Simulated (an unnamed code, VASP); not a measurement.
**Os (Osmium) in two plane-wave programs**

One calculation is typed for both programs; each brings its own data sets and cutoff. How far apart do they land?

Program: the unnamed code. Level of theory: plane waves, with VASP 6.6.1 beside it; electric field gradients at LDA and electric field gradients at r2SCAN. Results are calculated unless marked as measured.

### 1. The structure

It takes space group P6_3/mmc (No. 194, hexagonal). The conventional cell has a = 2.734 Å, b = 2.734 Å, c = 4.320 Å, α = 90.00°, β = 90.00°, γ = 120.00°. Os has 12 Os at 2.68 to 2.73 Å nearest.

As a file:

```cif
data_structure
_symmetry_space_group_name_H-M 'P 1'
_symmetry_Int_Tables_number 1
_cell_length_a 2.7341
_cell_length_b 2.7341
_cell_length_c 4.3197
_cell_angle_alpha 90.000
_cell_angle_beta 90.000
_cell_angle_gamma 120.000
_cell_volume 27.96
loop_
_atom_site_label
_atom_site_type_symbol
_atom_site_fract_x
_atom_site_fract_y
_atom_site_fract_z
_atom_site_occupancy
Os1 Os 0.66667 0.33333 0.75000 1
Os2 Os 0.33333 0.66667 0.25000 1
```

### 2. VASP: electric field gradients, LDA

Field gradients test the density near the nuclei, where the PAW reconstruction matters most.

Lines of VASP's logs that name or quote its potential files are left out.

Input file INCAR:

```
SYSTEM = Os
PREC = Accurate
ENCUT = 400
EDIFF = 1E-07
NELM = 100
ISMEAR = -1
SIGMA = 0.05
LREAL = .FALSE.
ALGO = Normal
GGA = CA
NBANDS = 20
LORBIT = 11
LWAVE = .FALSE.
LCHARG = .FALSE.
KPAR = 2
LEFG = .TRUE.
ICORELEVEL = 1
LASPH = .TRUE.
```

Input file POSCAR:

```
Os
1.0
    2.7341000000      0.0000000000      0.0000000000
   -1.3670500000      2.3678000565      0.0000000000
    0.0000000000      0.0000000000      4.3197000000
Os
2
Direct
    0.6666666667      0.3333333333      0.7500000000
    0.3333333333      0.6666666667      0.2500000000
```

Input file KPOINTS:

```
Automatic mesh
0
Gamma
12 12 6
0 0 0
```

The projector-augmented-wave data sets are Os_pv (PBE family, release 64).

On the command line:

```bash
$ mpirun -np 2 vasp_std
```

Numbers of over 12 decimals in the logs are rounded to 6 here.

What it wrote:

```text
[banner, memory and clock lines left out]
running    2 mpi-ranks, on    1 nodes
 distrk:  each k-point on    1 cores,    2 groups
 distr:  one band on    1 cores,    1 groups

 POSCAR found type information on POSCAR Os
 POSCAR found :  1 types and       2 ions
|                                                                             |
|               ----> ADVICE to this user running VASP <----                  |
|                                                                             |
|     You enforced a specific xc type in the INCAR file but a different       |
|     [... a line on the potential file left out ...]
|     I HOPE YOU KNOW WHAT YOU ARE DOING!                                     |
|                                                                             |

 LDA part: xc-table for (Slater(with rela. corr.)+CA(PZ))
 , standard interpolation
 POSCAR, INCAR and KPOINTS ok, starting setup
 FFT: planning ... GRIDC
 FFT: planning ... GRID_SOFT
 FFT: planning ... GRID
 WAVECAR not read
 entering main loop
       N       E                     dE             d eps       ncg     rms          rms(c)
DAV:   1     0.247876837009E+03    0.24788E+03   -0.13976E+04  3056   0.155E+03
DAV:   2    -0.155284984410E+02   -0.26341E+03   -0.25498E+03  3068   0.500E+02
DAV:   3    -0.269607904990E+02   -0.11432E+02   -0.10875E+02  3488   0.988E+01
DAV:   4    -0.271155619682E+02   -0.15477E+00   -0.15434E+00  3280   0.114E+01
DAV:   5    -0.271164879086E+02   -0.92594E-03   -0.92586E-03  3424   0.942E-01    0.253E+01
DAV:   6    -0.256794489554E+02    0.14370E+01   -0.18790E+00  3448   0.138E+01    0.106E+01
DAV:   7    -0.253944027161E+02    0.28505E+00   -0.85836E-01  3444   0.870E+00    0.914E-01
DAV:   8    -0.253856027515E+02    0.88000E-02   -0.24911E-02  3060   0.182E+00    0.314E-01
DAV:   9    -0.253849002709E+02    0.70248E-03   -0.10009E-03  3460   0.356E-01    0.437E-02
DAV:  10    -0.253849101108E+02   -0.98399E-05   -0.39051E-05  3256   0.668E-02    0.151E-02
DAV:  11    -0.253849088161E+02    0.12947E-05   -0.10524E-06  3424   0.101E-02    0.345E-03
DAV:  12    -0.253849087251E+02    0.91005E-07   -0.84777E-08  1888   0.273E-03
ion   1
     0.0000000     0.0000000     0.0000000    -0.3085231    -0.0000000    -0.0000000
     0.0000668     0.0000000     0.0000000    -0.3085230    -0.0000000    -0.0000000
     0.0000920     0.0000000     0.0000000    -0.3085230    -0.0000000    -0.0000000
     0.0001268     0.0000000     0.0000000    -0.3085230    -0.0000000    -0.0000000
     0.0001746     0.0000000     0.0000000    -0.3085230    -0.0000000    -0.0000000

     0.0000000     0.0000000     0.0000000    48.3491688    -0.0000000    -0.0000002
     0.0000668     0.0000000     0.0000000    48.2921821    -0.0000000    -0.0000002
     0.0000920     0.0000000     0.0000000    48.2652957    -0.0000000    -0.0000002
     0.0001268     0.0000000     0.0000000    48.2244888    -0.0000000    -0.0000002
     0.0001746     0.0000000     0.0000000    48.1628241    -0.0000000    -0.0000002

ion   2
     0.0000000     0.0000000    -0.0000000    -0.3085231    -0.0000000    -0.0000000
     0.0000668     0.0000000    -0.0000000    -0.3085230    -0.0000000    -0.0000000
     0.0000920     0.0000000    -0.0000000    -0.3085230    -0.0000000    -0.0000000
     0.0001268     0.0000000    -0.0000000    -0.3085230    -0.0000000    -0.0000000
     0.0001746     0.0000000    -0.0000000    -0.3085230    -0.0000000    -0.0000000

     0.0000000     0.0000000    -0.0000000    48.3491688    -0.0000000    -0.0000002
     0.0000668     0.0000000    -0.0000000    48.2921821    -0.0000000    -0.0000002
     0.0000920     0.0000000    -0.0000000    48.2652957    -0.0000000    -0.0000002
     0.0001268     0.0000000    -0.0000000    48.2244888    -0.0000000    -0.0000002
     0.0001746     0.0000000    -0.0000000    48.1628241    -0.0000000    -0.0000002

   1 F= -.25384909E+02 E0= -.25379604E+02  d E =-.106094E-01
```

OUTCAR, selected parts (step 2):

```text
ion  position               nearest neighbor table
   1  0.667  0.333  0.750-   2 2.68   2 2.68   2 2.68   2 2.68   2 2.68   2 2.68
   2  0.333  0.667  0.250-   1 2.68   1 2.68   1 2.68   1 2.68   1 2.68   1 2.68

  LATTYP: Found a hexagonal cell.
 ALAT       =     2.7341000000
 C/A-ratio  =     1.5799348963

 Subroutine GETGRP returns: Found 24 space group operations
 (whereof 12 operations were pure point group operations)

The static configuration has the point symmetry D_3d.
 The point group associated with its full space group is D_6h.

 Found     76 irreducible k-points:

   k-points           NKPTS =     76   k-points in BZ     NKDIM =     76   number of bands    NBANDS=     20

   dimension x,y,z NGX =    18 NGY =   18 NGZ =   28
   dimension x,y,z NGXF=    36 NGYF=   36 NGZF=   56

   ENCUT  =  400.0 eV  29.40 Ry    5.42 a.u.   4.46  4.46  7.04*2*pi/ulx,y,z

   NELECT =      28.0000    total number of electrons

 k-points in reciprocal lattice and weights: Automatic mesh
   0.00000000  0.00000000  0.00000000       0.001
   0.08333333  0.00000000  0.00000000       0.007
   0.16666667  0.00000000  0.00000000       0.007
   0.25000000  0.00000000  0.00000000       0.007
   0.33333333  0.00000000  0.00000000       0.007
   0.41666667  0.00000000  0.00000000       0.007
   0.50000000  0.00000000  0.00000000       0.003
   0.08333333  0.08333333  0.00000000       0.007
   0.16666667  0.08333333  0.00000000       0.014
[...]
0.33333333  0.25000000  0.50000000       0.014
   0.33333333  0.33333333  0.50000000       0.002

 the core state eigenenergies are
   1-  1s -73833.5663  2s -12846.0933  2p -11181.2046  3s  -2979.3240  3p  -2490.7062
       3d  -1945.8096  4s   -618.1029  4p   -457.8809  4d   -259.2041  4f    -38.4438
       5s    -77.7257
   2-  1s -73833.5663  2s -12846.0933  2p -11181.2046  3s  -2979.3240  3p  -2490.7062
       3d  -1945.8096  4s   -618.1029  4p   -457.8809  4d   -259.2041  4f    -38.4438
       5s    -77.7257

 E-fermi :   8.7689

 k-point     1 :       0.0000    0.0000    0.0000
  band No.  band energies     occupation
    ...
     11       5.9863      2.00000
     12       6.5762      2.00000
     13       6.5762      2.00000
     14       7.2432      2.00000
     15       7.2432      2.00000
     16       8.9346      0.07013
     17      10.5194      0.00000
     18      10.5194      0.00000
     19      17.9012      0.00000
     20      22.9246      0.00000

 k-point     2 :       0.0833    0.0000    0.0000
  band No.  band energies     occupation
    ...
     12       6.4672      2.00000
     13       6.8090      2.00000
     14       6.8618      2.00000
     15       7.0463      2.00000
     16       7.9130      2.00000
     17      10.6558      0.00000
     18      12.0041      0.00000
     19      17.8768      0.00000
     20      23.5006      0.00000

 k-point     3 :       0.1667    0.0000    0.0000
  band No.  band energies     occupation
    ...
     12       6.5852      2.00000
     13       6.7042      2.00000
     14       7.1000      2.00000
     15       7.2761      2.00000
     16       7.4821      2.00000
     17      10.9475      0.00000
     18      14.2092      0.00000
     19      17.7322      0.00000
     20      24.6886      0.00000

  Total       -0.6678711     -0.6678711     -0.4184138      0.0000000      0.0000000      0.0000000
  in kB      -38.2639900    -38.2639900    -23.9719597      0.0000000      0.0000000      0.0000000
  external PRESSURE =     -33.4999799 kB  Pullay stress =       0.0000000 kB

  energy-cutoff  :      400.00
  volume of cell :       27.96
      direct lattice vectors                 reciprocal lattice vectors
     2.734100000  0.000000000  0.000000000     0.365751070  0.211166479  0.000000000
    -1.367050000  2.367800057  0.000000000     0.000000000  0.422332957  0.000000000
     0.000000000  0.000000000  4.319700000     0.000000000  0.000000000  0.231497558

 POSITION                                       TOTAL-FORCE (eV/Angst)
 -----------------------------------------------------------------------------------
      1.36705      0.78927      3.23977        -0.000000      0.000000      0.000000
     -0.00000      1.57853      1.07993         0.000000     -0.000000      0.000000
 -----------------------------------------------------------------------------------
    total drift:                               -0.000000      0.000000     -0.000000

  FREE ENERGIE OF THE ION-ELECTRON SYSTEM (eV)
  ---------------------------------------------------
  free  energy   TOTEN  =       -25.3849087251 eV

  energy  without entropy=      -25.3742993658  energy(sigma->0) =      -25.37960405

 Electric field gradients after diagonalization (V/A^2)
 (convention: |V_zz| > |V_xx| > |V_yy|)
----------------------------------------------------------------------
 ion       V_xx      V_yy      V_zz     asymmetry (V_yy - V_xx)/ V_zz
----------------------------------------------------------------------
   1      30.364    30.363   -60.726       0.000
   2      30.364    30.363   -60.726       0.000
----------------------------------------------------------------------

 total charge
# of ion       s       p       d       tot
------------------------------------------
    1        0.548   6.559   5.638  12.744
    2        0.548   6.559   5.638  12.744
--------------------------------------------------
tot          1.095  13.117  11.276  25.489

[... 3 further parts left out ...]
```

These are scalar-relativistic Kohn-Sham levels of the ground state, with no core hole, so they are not binding energies. The PAW data sets were made with PBE, though LDA sets exist; this is a small mismatch.

### 3. The unnamed code: electric field gradients, LDA

The unnamed code runs on its default PAW (the set named soft_2) files.

The same cell, functional (in two slightly different forms), mesh and smearing now go to the unnamed code, which takes its cutoff from its data sets.

Input file input.yaml:

```yaml
crystal:
  lattice:
    - [2.7341, 0.0, 0.0]
    - [-1.36705, 2.3678000565, 0.0]
    - [0.0, 0.0, 4.3197]
  atoms:
    - { symbol: Os, position: [0.6666666667, 0.3333333333, 0.75] }
    - { symbol: Os, position: [0.3333333333, 0.6666666667, 0.25] }
hamiltonian:
  xc: lda
  pseudopotentials: { kind: paw }
kpoints:
  mp_grid: { grid: [12, 12, 6] }
scf:
  occupations: { method: fermi_dirac, width: 0.05 }
  n_extra_bands: 4
output:
  forces: true
  stress: true
  eigenvalues: true
  efg: {}
```

On the command line:

```bash
$ dft run input.yaml --threads 2 --pin off --max-ram 4608MiB --backend cpu --events-out ev --progress --plain --runs-dir out
```

What it wrote:

```text
scf.n_extra_bands = 4 over 16 filled bands (N_el = 32.0): the run solves 20 bands
Os: output.efg is read without spin–orbit coupling, which moves field gradients at and beside such atoms by some per cent and up to a factor of two; PAW files take it under magnetization.noncollinear and magnetization.spin_orbit
Engine: dft, aarch64-unknown-linux-gnu
Pseudopotentials: kind: paw
Pseudopotential: Os, paw, valence charge 16, recommended cutoff 420 eV (normal), Os.paw
Functional definition: SPW92
  exchange = slater_x
  correlation = pw_c
Crystal: 2 atoms, lattice volume = 27.965 Å³
Basis set: ecut = 420 eV, 537 PW (Γ)
Bands: 20, of which v1, the nominal top of the filled ones, is band 16 counted from 1 (15 counted from 0)
Symmetry: 24 space group operations
Space group: P63/mmc (ITA 194), of the structure as read, at distance tolerance 3.0e-5 Å
k-points: 76 of 864
Non-local potential: Os, projectors of the file, l = 0: 3, l = 1: 2, l = 2: 2, l = 3: 1
PAW form: soft (Blöchl's): semilocal exchange-correlation on the pseudo side does not see the compensation charge
PAW frozen core: Os, regenerated for the run's functional, and the local potential with it (the file was generated under x = pbe(κ = 0.804, μ = 0.219515), c = pbe(β = 0.066725))
PAW one-centre angular grid: Os, 590 points (default); XC on 64 Gauss nodes
Initial density: superposition of atomic densities (neutral atoms: chi_scale 0, normalization atom), corrected by the library's trained network
Initial wavefunctions: pseudopotential atomic-orbital guess
Functional: x = slater, c = lda
SCF iter   1: F=—  HF=-22236.966670 eV  |F-HF|=—  |Δ(HF+E_count)|=         —  Δρ=9.70e-3  dr2=6.43e-3  ethr=1.77e-3  ⟨swp⟩=4.8  Hψ=5989  notcnv=0
preconditioner: auto → none  [metal: Δε(μ)=0.043 eV  Ē_g=6.862 eV  σ=0.050 eV  W_gap=0.20  n_scr=8 (ndim 8)  ℏωp=28.1 eV  f_vac=0.000  D(μ)=1.29/eV (n_scr^D=8)  sad-step TF]
SCF iter   2: F=—  HF=-22236.967963 eV  |F-HF|=—  |Δ(HF+E_count)|=   1.29e-3  Δρ=5.53e-3  dr2=2.06e-3  ethr=2.01e-5  ⟨swp⟩=2.0  Hψ=2506  notcnv=0
SCF iter   3: F=—  HF=-22236.968480 eV  |F-HF|=—  |Δ(HF+E_count)|=   5.17e-4  Δρ=2.42e-4  dr2=1.12e-5  ethr=6.45e-6  ⟨swp⟩=2.2  Hψ=2115  notcnv=0
SCF iter   4: F=—  HF=-22236.968479 eV  |F-HF|=—  |Δ(HF+E_count)|=   1.10e-6  Δρ=8.13e-5  dr2=4.42e-7  ethr=3.50e-8  ⟨swp⟩=2.2  Hψ=2313  notcnv=0
iter 5 did not close the SCF: its close was put off for the readings that it lacked (scf_convergence_deferred on its scf_iter line)
SCF iter   5: F=-22236.968479 eV  HF=-22236.968479 eV  |F-HF|=3.65e-9  |Δ(HF+E_count)|=   3.28e-8  Δρ=8.46e-6  dr2=1.04e-8  ethr=1.38e-9  ⟨swp⟩=2.4  Hψ=2286  notcnv=0
SCF iter   6: F=-22236.968479 eV  HF=-22236.968479 eV  |F-HF|=2.40e-10  |Δ(HF+E_count)|=   2.28e-9  Δρ=2.07e-6  dr2=5.72e-10  ethr=3.25e-11  ⟨swp⟩=2.3  Hψ=4879  notcnv=0
SCF 1 converged in 6 iterations: F = -22236.968479 eV  dr2 = 5.72e-10
  greatest PAW one-centre occupation: 1.000 electrons in one spin orbital (limit 2), on the Os atom at site 1 (counted from 0), in its partial waves of l = 0
SCF converged after 6 iterations
Free energy (F): -22236.968479 eV
Harris-Foulkes:  -22236.968479 eV  (|F-HF|=2.40e-10)
Internal energy: -22236.957972 eV  (E = F + TS)
E sigma→0 (E₀):  -22236.963225 eV
Entropy (-TS):   -0.010507 eV (-5.254 meV/atom)
Fermi energy:    25.608194 eV
--- Per-component energies (eV) ---
  E_band       = -140.819609
  E_kinetic    = 1125.177452
  E_local      = -1580.670828  (includes V_loc(G=0)·N_el)
  E_nonlocal   = 10.053514
  E_hartree    = 652.202828
  E_xc         = -530.743345
  E_vxc        = -568.551209  (∫ρ·V_xc dr)
  E_paw        = -17495.122592  (= ΣΔE_a)
  E_vpaw       = -431.233481  (= ΣTr[D̂ρ^β])
  E_aug_tail   = -0.000185  (compensation charges beyond the density's cutoff)
  E_ewald      = -4418.580283
  E_core_change = 0.725468  (= ΣΔE_core)
  E_smearing   = -0.010507  (= −TS)
  E_closure    = -0.000000  (closes the sum)
  Σ components = -22236.968479   (vs F -22236.968479, Δ=0.00e0)
--- Forces (eV/Å), atoms counted from 1 ---
  atom   1  Os    -0.00000000     0.00000000     0.00000000
  atom   2  Os     0.00000000    -0.00000000     0.00000000
  max |Σ_I F_I| component: 5.55e-17 eV/Å
--- Stress (GPa, compression-positive) ---
       -9.028693       0.000000       0.000000
        0.000000      -9.028693      -0.000000
        0.000000      -0.000000      -8.214579
  P = ⅓ Tr σ = -8.7573 GPa (-87.573 kbar)
--- PAW observables at the nuclei: V_zz in 10²¹ V/m², potentials from the cell's mean, atoms counted from 1 ---
  atom   1  Os V_zz =    -6.000814   η = 0.0000   by run symmetry: allowed
            electrostatic potential = -15470.173294 V   contact ρ = none
  atom   2  Os V_zz =    -6.000814   η = 0.0000   by run symmetry: allowed
            electrostatic potential = -15470.173294 V   contact ρ = none
--- Band table (eV; the first three rows and the last of 76) ---
  k-point 0: bands = [... 12 lower, 22.8477, 23.4337, 23.4337, 24.0961, 24.0961, 25.7549, 27.3581, 27.3581]
  k-point 1: bands = [... 12 lower, 22.6536, 23.2180, 23.2180, 24.5810, 24.5810, 24.7084, 27.3880, 27.3880]
  k-point 2: bands = [... 12 lower, 22.2712, 22.7718, 22.7718, 22.9652, 25.5666, 25.5666, 27.2177, 27.2177]
  k-point 75: bands = [... 12 lower, 22.2479, 22.2479, 24.2885, 24.2885, 27.2892, 27.2892, 34.0402, 34.0402]
```

It took 2.8 s on 2 threads of Arm Neoverse N1, shared host; peak memory 0.35 GiB.

The column dr2 measures how far the density is from self-consistency, as an energy; F and HF (Harris–Foulkes) agree once it is small.

The run ends at a pressure of -8.76 GPa.

### 4. Differences

Known differences besides the PAW data sets themselves: the two LDA forms differ slightly; the unnamed code adds the response of the frozen cores to the gradients, VASP leaves it out; the data sets hold 32 valence electrons in the unnamed code (default PAW (the set named soft_2) files) and 28 in VASP; the cutoff is 420 eV in the unnamed code and 400 eV in VASP. Total energies have different zeros and are not compared.

Compared:

```csv
quantity,unnamed code,VASP,difference
pressure (GPa),-8.76,-3.35,-5.41
Vzz at Os1 (V/Å²),-60.0,-60.7,+0.7
Vzz at Os2 (V/Å²),-60.0,-60.7,+0.7
```

### 5. Looking for the cause

The difference is large enough to ask for its cause, so further runs change the set-up of one program at a time, as the table lists.

```csv
run,difference in pressure (GPa)
as above,-5.4
"cores kept as stored, as VASP does, whose cores stay as stored",-5.3
"unnamed code's larger PAW set (cutoff 700 eV), whose cores stay as stored",-5.2
```

Wall times of the further runs, in the table's order: the unnamed code 2.6 s and the unnamed code 3.6 s, on 2 threads of Arm Neoverse N1, shared host.

(Part 1 of 2 ends here.)

[Lines on the potential files, build, host, timing and source positions are cut from VASP's logs without a mark.]

[Logs are printed without paths, hosts, clocks, repeated set-up lines and the standing remarks that a program may print on its own settings, such as how far it seeks lower states.]

[Hosts, paths, dates, database ids (printed as entryN), source tags and the programs' standing remarks are cut or masked in the printed files.]
